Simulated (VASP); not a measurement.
# Tm under several levels and settings

Several runs on Tm, each with its own level, job or cell. The steps: reference run, self-consistent run (PBEsol, atoms displaced, through ASE), full relaxation (revTPSS + D3, through ASE) and self-consistent run (RPBE + D4, through ASE). Left out of this account: 2 further runs (ase eos and relaxation: it ended without a result to show). The start is a cell from a database of measured crystal structures.

Calculated with VASP 6.6.1; PBE, spin-polarised from a ferromagnetic start; plane waves and PAW (Tm), in the first sound run; inputs show where later runs differ.

**1. The structure**

It takes space group P6_3/mmc (No. 194, hexagonal). The conventional cell has a = 3.538 Å, b = 3.538 Å, c = 5.555 Å, α = 90.00°, β = 90.00°, γ = 120.00°. Nearest to Tm lie 12 Tm at 3.45 to 3.54 Å.

Structure file:

```xyz
2
Lattice="3.5375 0.0000 0.0000 -1.7688 3.0636 0.0000 0.0000 0.0000 5.5546" Properties=species:S:1:pos:R:3 pbc="T T T"
Tm    1.7688    1.0212    4.1659
Tm    0.0000    2.0424    1.3886
```

**2. Reference run**

A single point writes out density, ELF and potential. PBE, the usual starting point, adds the gradient of the density.

INCAR reads:

```
SYSTEM = Tm
PREC = Accurate
ENCUT = 450
EDIFF = 1E-06
NELM = 100
ISMEAR = -1
SIGMA = 0.05
LREAL = .FALSE.
ALGO = Normal
GGA = PE
ISPIN = 2
MAGMOM = 2 2
LMAXMIX = 6
LORBIT = 11
LWAVE = .FALSE.
LCHARG = .TRUE.
ISIF = 2
LELF = .TRUE.
LVHAR = .TRUE.
```

POSCAR reads:

```
Tm
1.0
    3.5375000000      0.0000000000      0.0000000000
   -1.7687500000      3.0635648659      0.0000000000
    0.0000000000      0.0000000000      5.5546000000
Tm
2
Direct
    0.6666666667      0.3333333333      0.7500000000
    0.3333333333      0.6666666667      0.2500000000
```

KPOINTS reads:

```
Automatic mesh
0
Gamma
9 9 5
0 0 0
```

PAW data sets: Tm (PBE family, release 64).

On the command line:

```console
> mpirun -np 1 vasp_std
```

Output:

```text
[banner, memory and clock lines left out]
running    1 mpi-ranks, on    1 nodes
 distrk:  each k-point on    1 cores,    1 groups
 distr:  one band on    1 cores,    1 groups

 POSCAR found type information on POSCAR Tm
 POSCAR found :  1 types and       2 ions
 LDA part: xc-table for (Slater+PW92), standard interpolation
 POSCAR, INCAR and KPOINTS ok, starting setup
 FFT: planning ... GRIDC
 FFT: planning ... GRID_SOFT
 FFT: planning ... GRID
 WAVECAR not read
 entering main loop
       N       E                     dE             d eps       ncg     rms          rms(c)
DAV:   1     0.297160456524E+03    0.29716E+03   -0.14307E+04  5852   0.862E+03
DAV:   2     0.558692388520E+02   -0.24129E+03   -0.22965E+03  5505   0.752E+02
DAV:   3     0.484778409292E+01   -0.51021E+02   -0.49546E+02  6353   0.205E+02
DAV:   4    -0.504948127475E+01   -0.98973E+01   -0.96120E+01  7875   0.833E+01
DAV:   5    -0.726502965269E+01   -0.22155E+01   -0.21543E+01  8032   0.450E+01    0.359E+01
DAV:   6    -0.785983766658E+01   -0.59481E+00   -0.38127E+00  8163   0.300E+01    0.140E+01
DAV:   7    -0.155628474048E+02   -0.77030E+01   -0.21405E+01  5548   0.118E+02    0.764E+01
DAV:   8    -0.112480880670E+02    0.43148E+01   -0.19469E+00  6812   0.532E+01    0.536E+01
DAV:   9    -0.105644202741E+02    0.68367E+00   -0.64470E-01  7989   0.211E+01    0.489E+01
DAV:  10    -0.834111225440E+01    0.22233E+01   -0.13858E+00  6034   0.627E+01    0.229E+01
DAV:  11    -0.784687625299E+01    0.49424E+00   -0.16123E+00  6645   0.440E+01    0.745E+00
DAV:  12    -0.787612085583E+01   -0.29245E-01   -0.31255E-01  7299   0.133E+01    0.610E+00
DAV:  13    -0.790942625313E+01   -0.33305E-01   -0.10417E-01  8320   0.674E+00    0.666E+00
DAV:  14    -0.789135906672E+01    0.18067E-01   -0.21865E-02  7691   0.102E+01    0.590E+00
DAV:  15    -0.787975856918E+01    0.11600E-01   -0.52288E-02  7968   0.712E+00    0.431E+00
DAV:  16    -0.786454123654E+01    0.15217E-01   -0.42987E-02  7472   0.890E+00    0.246E+00
DAV:  17    -0.786917197336E+01   -0.46307E-02   -0.46946E-02  7912   0.626E+00    0.120E+00
DAV:  18    -0.786594353433E+01    0.32284E-02   -0.69338E-03  8200   0.261E+00    0.956E-01
DAV:  19    -0.786560405059E+01    0.33948E-03   -0.32111E-03  8136   0.198E+00    0.842E-01
DAV:  20    -0.786498415561E+01    0.61989E-03   -0.11445E-02  7395   0.414E+00    0.571E-01
DAV:  21    -0.786526644691E+01   -0.28229E-03   -0.19028E-03  7753   0.123E+00    0.347E-01
DAV:  22    -0.786572389260E+01   -0.45745E-03   -0.93953E-04  8019   0.112E+00    0.296E-01
DAV:  23    -0.786583468733E+01   -0.11079E-03   -0.85326E-04  7635   0.128E+00    0.238E-01
DAV:  24    -0.786588465204E+01   -0.49965E-04   -0.22637E-04  7688   0.563E-01    0.221E-01
DAV:  25    -0.786587199750E+01    0.12655E-04   -0.17107E-04  7648   0.586E-01    0.211E-01
DAV:  26    -0.786584324952E+01    0.28748E-04   -0.82647E-05  6408   0.333E-01    0.147E-01
DAV:  27    -0.786580219111E+01    0.41058E-04   -0.44588E-04  7329   0.888E-01    0.710E-02
DAV:  28    -0.786582692145E+01   -0.24730E-04   -0.83534E-05  7841   0.233E-01    0.543E-02
DAV:  29    -0.786583196291E+01   -0.50415E-05   -0.19788E-05  6120   0.455E-02    0.499E-02
DAV:  30    -0.786582918543E+01    0.27775E-05   -0.20012E-06  2785   0.764E-02    0.429E-02
DAV:  31    -0.786583385516E+01   -0.46697E-05   -0.66264E-06  3723   0.144E-01    0.472E-02
DAV:  32    -0.786583686631E+01   -0.30111E-05   -0.34729E-05  4049   0.293E-01    0.333E-02
DAV:  33    -0.786583641885E+01    0.44746E-06   -0.12615E-05  3155   0.194E-01    0.336E-02
DAV:  34    -0.786583664526E+01   -0.22641E-06   -0.19806E-06  3274   0.423E-02
   1 F= -.78658366E+01 E0= -.77570243E+01  d E =-.217625E+00  mag=     2.1564
```

The job ended after 4.9 min (1 MPI rank of AMD EPYC 7R43, shared host; peak memory 0.2 GiB).

The logs omit lines about the potential files and the build; timing stands in the text.

From OUTCAR (step 2):

```text
ion  position               nearest neighbor table
   1  0.667  0.333  0.750-   2 3.45   2 3.45   2 3.45   2 3.45   2 3.45   2 3.45
   2  0.333  0.667  0.250-   1 3.45   1 3.45   1 3.45   1 3.45   1 3.45   1 3.45

  LATTYP: Found a hexagonal cell.
 ALAT       =     3.5375000000
 C/A-ratio  =     1.5702049470

 Subroutine GETGRP returns: Found 24 space group operations
 (whereof 12 operations were pure point group operations)

The static configuration has the point symmetry D_3d.
 The point group associated with its full space group is D_6h.

 Found     36 irreducible k-points:

   k-points           NKPTS =     36   k-points in BZ     NKDIM =     36   number of bands    NBANDS=     29

   dimension x,y,z NGX =    24 NGY =   24 NGZ =   40
   dimension x,y,z NGXF=    48 NGYF=   48 NGZF=   80

   ENCUT  =  450.0 eV  33.07 Ry    5.75 a.u.   6.12  6.12  9.61*2*pi/ulx,y,z

   NELECT =      46.0000    total number of electrons

 k-points in reciprocal lattice and weights: Automatic mesh
   0.00000000  0.00000000  0.00000000       0.002
   0.11111111 -0.00000000  0.00000000       0.015
   0.22222222  0.00000000  0.00000000       0.015
   0.33333333  0.00000000  0.00000000       0.015
   0.44444444  0.00000000  0.00000000       0.015
   0.11111111  0.11111111  0.00000000       0.015
   0.22222222  0.11111111  0.00000000       0.030
   0.33333333  0.11111111  0.00000000       0.030
   0.44444444  0.11111111  0.00000000       0.015
[...]
0.33333333  0.22222222  0.40000000       0.059
   0.33333333  0.33333333  0.40000000       0.010

 average (electrostatic) potential at core
       1 -35.8534       2 -35.8534

 E-fermi :   2.2357

 spin component 1
 k-point     1 :       0.0000    0.0000    0.0000
  band No.  band energies     occupation
    ...
     20       1.2052      1.00000
     21       1.2786      1.00000
     22       1.2786      1.00000
     23       1.3286      1.00000
     24       1.3350      1.00000
     25       3.6342      0.00000
     26       5.1017      0.00000
     27       5.1017      0.00000
     28       5.5227      0.00000
     29       5.8956      0.00000

 k-point     2 :       0.1111   -0.0000    0.0000
  band No.  band energies     occupation
    ...
     20       1.2419      1.00000
     21       1.2690      1.00000
     22       1.2723      1.00000
     23       1.3139      1.00000
     24       1.3224      1.00000
     25       3.4024      0.00000
     26       4.4477      0.00000
     27       5.4028      0.00000
     28       5.5004      0.00000
     29       6.0546      0.00000

 k-point     3 :       0.2222    0.0000    0.0000
  band No.  band energies     occupation
    ...
     20       1.2416      1.00000
     21       1.2452      1.00000
     22       1.2766      1.00000
     23       1.3131      1.00000
     24       1.6504      0.99999
     25       2.8659      0.00000
     26       3.5729      0.00000
     27       4.8081      0.00000
     28       5.3723      0.00000
     29       5.5763      0.00000

 k-point     4 :       0.3333    0.0000    0.0000
  band No.  band energies     occupation
    ...
     20       1.2136      1.00000
     21       1.2202      1.00000
     22       1.2390      1.00000
     23       1.3140      1.00000
     24       1.9743      0.99467
     25       2.3236      0.14717
     26       3.0249      0.00000
     27       4.6731      0.00000
     28       4.8543      0.00000
     29       5.0736      0.00000

 k-point     5 :       0.4444    0.0000    0.0000
  band No.  band energies     occupation
    ...
     21       1.2170      1.00000
     22       1.2260      1.00000
     23       1.3158      1.00000
     24       1.6186      1.00000
     25       2.0006      0.99102
     26       2.7172      0.00007
     27       4.5819      0.00000
     28       4.7944      0.00000
     29       5.2058      0.00000

 k-point     6 :       0.1111    0.1111    0.0000
  band No.  band energies     occupation
    ...
     20       1.2463      1.00000
     21       1.2576      1.00000
     22       1.2961      1.00000
     23       1.3008      1.00000
     24       1.5027      1.00000
     25       3.0314      0.00000
     26       3.7709      0.00000
     27       4.9785      0.00000
     28       5.4224      0.00000
     29       5.8543      0.00000

  Total        0.5218513      0.5218513      1.3882979      0.0000000      0.0000000      0.0000000
  in kB       13.8893219     13.8893219     36.9502107      0.0000000      0.0000000      0.0000000
  external PRESSURE =      21.5762849 kB  Pullay stress =       0.0000000 kB

  energy-cutoff  :      450.00
  volume of cell :       60.20
      direct lattice vectors                 reciprocal lattice vectors
     3.537500000  0.000000000  0.000000000     0.282685512  0.163208557  0.000000000
    -1.768750000  3.063564866  0.000000000     0.000000000  0.326417113  0.000000000
     0.000000000  0.000000000  5.554600000     0.000000000  0.000000000  0.180030965

 POSITION                                       TOTAL-FORCE (eV/Angst)
 -----------------------------------------------------------------------------------
      1.76875      1.02119      4.16595        -0.000000      0.000000      0.000000
     -0.00000      2.04238      1.38865         0.000000      0.000000      0.000000
 -----------------------------------------------------------------------------------
    total drift:                               -0.000000      0.000000     -0.000000

  FREE ENERGIE OF THE ION-ELECTRON SYSTEM (eV)
  ---------------------------------------------------
  free  energy   TOTEN  =        -7.8658366453 eV

  energy  without entropy=       -7.6482119685  energy(sigma->0) =       -7.75702431

 total charge
# of ion       s       p       d       f       tot
--------------------------------------------------
    1        2.220   5.945   0.410  12.514  21.089
    2        2.220   5.945   0.410  12.514  21.089
--------------------------------------------------
tot          4.441  11.889   0.820  25.028  42.177

 magnetization (x)
# of ion       s       p       d       f       tot
--------------------------------------------------
    1        0.003  -0.033  -0.047   1.254   1.177
    2        0.003  -0.033  -0.047   1.254   1.177
--------------------------------------------------
tot          0.005  -0.066  -0.093   2.508   2.354

[... 6 further parts left out ...]
```

The magnetic state follows from one typed start and may not be the lowest. With spin, VASP writes an ELF for each channel. The k-mesh is coarse for a metal. Without U or exact exchange the f electrons of Tm come out too delocalised, which can shrink the cell and pin f bands at the Fermi level. LASPH is off, so gradient terms of the non-spherical density inside the spheres are left out; for open d or f shells this can shift gaps and moments. At this level the cell is under a pressure of 2.2 GPa, so at these settings it is away from equilibrium.

Numbers from this step:

```
SCF cycles                                        : 34
electrons                                         : 46
bands                                             : 29
irreducible k-points                              : 36
symmetry operations                               : 24
free energy (TOTEN)                               : -7.866 eV
energy at zero smearing                           : -7.757 eV
Fermi energy                                      : 2.236 eV
pressure                                          : 2.158 GPa
moment of the cell, from the last line of the log : 2.156 μB
metallic                                          : yes
```

Spin moment in the PAW sphere by atom:

```
atom  spin moment in the PAW sphere (μB)
 Tm1                                1.18
 Tm2                                1.18
```

Spin density in the ac plane at fractional y = 0.333, with atoms of Tm within 0.2 Å of it.

Ten even steps from '0' (0.0 e/Å³) to '9' (1.9 e/Å³), each cell a mean:
```
00000000000000
00000000000000
00000000121000
00000002465200
00000003798410
00000003698410
00000001354200
00000000111000
00000000000000
00000000000000
00000000000000
00000000000000
00000000000000
00000000000000
00000000000000
00000000000000
00000000000000
00000000000000
00000000000000
00000000000000
00000000000000
```
Columns run along a (3.5 Å), rows up along c (5.6 Å). Atoms in or near the plane, at fractional coordinates: Tm at (0.67, 0.75).

Electrostatic potential energy in the ac plane at fractional y = 0.333, with atoms of Tm within 0.2 Å of it. With pseudopotentials it is smooth inside the atoms' cores, unlike the true potential.

Ten even steps from '0' (-9.98 × 1e0 eV) to '9' (1.39 × 1e0 eV), each cell a mean:
```
99999864322457
89998630000025
68997400222102
47886202444310
47885103444420
47885103444420
58986202344200
68997410121003
89998741000035
99999876444568
99999988777888
88778899999998
65556789999988
43224579999986
31012468999975
21002468999875
31112578999976
53334679999987
76667789999998
88888899999998
99999987777788
```
Columns run along a (3.5 Å; values clipped at the 3rd and 97th percentile), rows up along c (5.6 Å). Atoms in or near the plane, at fractional coordinates: Tm at (0.67, 0.75).

ELF of up spins in the ac plane at fractional y = 0.333, with atoms of Tm within 0.2 Å of it. It is the smooth field of the valence electrons, not physical close to the nuclei.

Values, 21 rows by 14 columns, each cell a mean:
```
0.22 0.33 0.39 0.36 0.26 0.16 0.11 0.12 0.16 0.19 0.18 0.14 0.11 0.12
0.14 0.26 0.36 0.32 0.18 0.12 0.15 0.29 0.41 0.47 0.44 0.34 0.21 0.12
0.11 0.18 0.28 0.23 0.12 0.14 0.29 0.54 0.68 0.73 0.71 0.60 0.40 0.20
0.12 0.12 0.19 0.15 0.10 0.21 0.47 0.73 0.77 0.73 0.75 0.77 0.61 0.33
0.13 0.11 0.16 0.13 0.11 0.26 0.55 0.77 0.70 0.51 0.61 0.77 0.68 0.40
0.13 0.11 0.16 0.13 0.11 0.25 0.54 0.77 0.71 0.55 0.63 0.77 0.68 0.40
0.11 0.14 0.22 0.17 0.11 0.19 0.42 0.69 0.77 0.77 0.78 0.73 0.56 0.29
0.11 0.19 0.30 0.25 0.13 0.13 0.25 0.49 0.63 0.69 0.67 0.55 0.36 0.18
0.16 0.28 0.38 0.34 0.20 0.12 0.13 0.24 0.34 0.40 0.38 0.28 0.17 0.11
0.24 0.33 0.36 0.35 0.28 0.19 0.12 0.10 0.12 0.13 0.12 0.11 0.11 0.14
0.24 0.24 0.23 0.24 0.24 0.23 0.20 0.15 0.13 0.12 0.13 0.14 0.18 0.21
0.16 0.14 0.13 0.13 0.15 0.18 0.22 0.25 0.26 0.25 0.25 0.26 0.24 0.20
0.10 0.11 0.12 0.12 0.11 0.11 0.16 0.26 0.34 0.37 0.36 0.29 0.20 0.13
0.12 0.16 0.18 0.17 0.13 0.10 0.11 0.20 0.31 0.37 0.35 0.24 0.14 0.10
0.15 0.22 0.26 0.24 0.17 0.11 0.10 0.16 0.27 0.34 0.32 0.20 0.12 0.10
0.16 0.24 0.29 0.27 0.19 0.12 0.09 0.15 0.26 0.33 0.30 0.19 0.11 0.10
0.14 0.20 0.24 0.23 0.17 0.11 0.10 0.17 0.28 0.35 0.32 0.21 0.12 0.10
0.11 0.14 0.16 0.16 0.12 0.10 0.12 0.21 0.32 0.38 0.35 0.25 0.15 0.10
0.11 0.11 0.11 0.11 0.11 0.13 0.18 0.27 0.33 0.35 0.34 0.29 0.22 0.15
0.18 0.15 0.14 0.15 0.17 0.19 0.22 0.23 0.23 0.22 0.22 0.23 0.23 0.21
0.25 0.26 0.26 0.26 0.26 0.23 0.18 0.13 0.11 0.11 0.11 0.12 0.16 0.20
```
Columns run along a (3.5 Å), rows up along c (5.6 Å). Atoms in or near the plane, at fractional coordinates: Tm at (0.67, 0.75).

The pressure is 2.16 GPa and the largest force 0.000 eV/Å, so the cell is not at a minimum at these settings.

[end of part 1 of 3]

[Lines on the potential files, build, host, timing and source positions are cut from VASP's logs without a mark.]

[Logs are printed without paths, hosts, clocks, repeated set-up lines and the standing remarks that a program may print on its own settings, such as how far it seeks lower states.]

[Hosts, paths, dates, database ids (printed as entryN), source tags and the programs' standing remarks are cut or masked in the printed files.]

[A measured line is paired with the nearest computed mode of its activity, which favours agreement.]

[In band tables of VASP the shares of atoms and orbitals are scaled to a sum of 1 inside the atoms' spheres.]
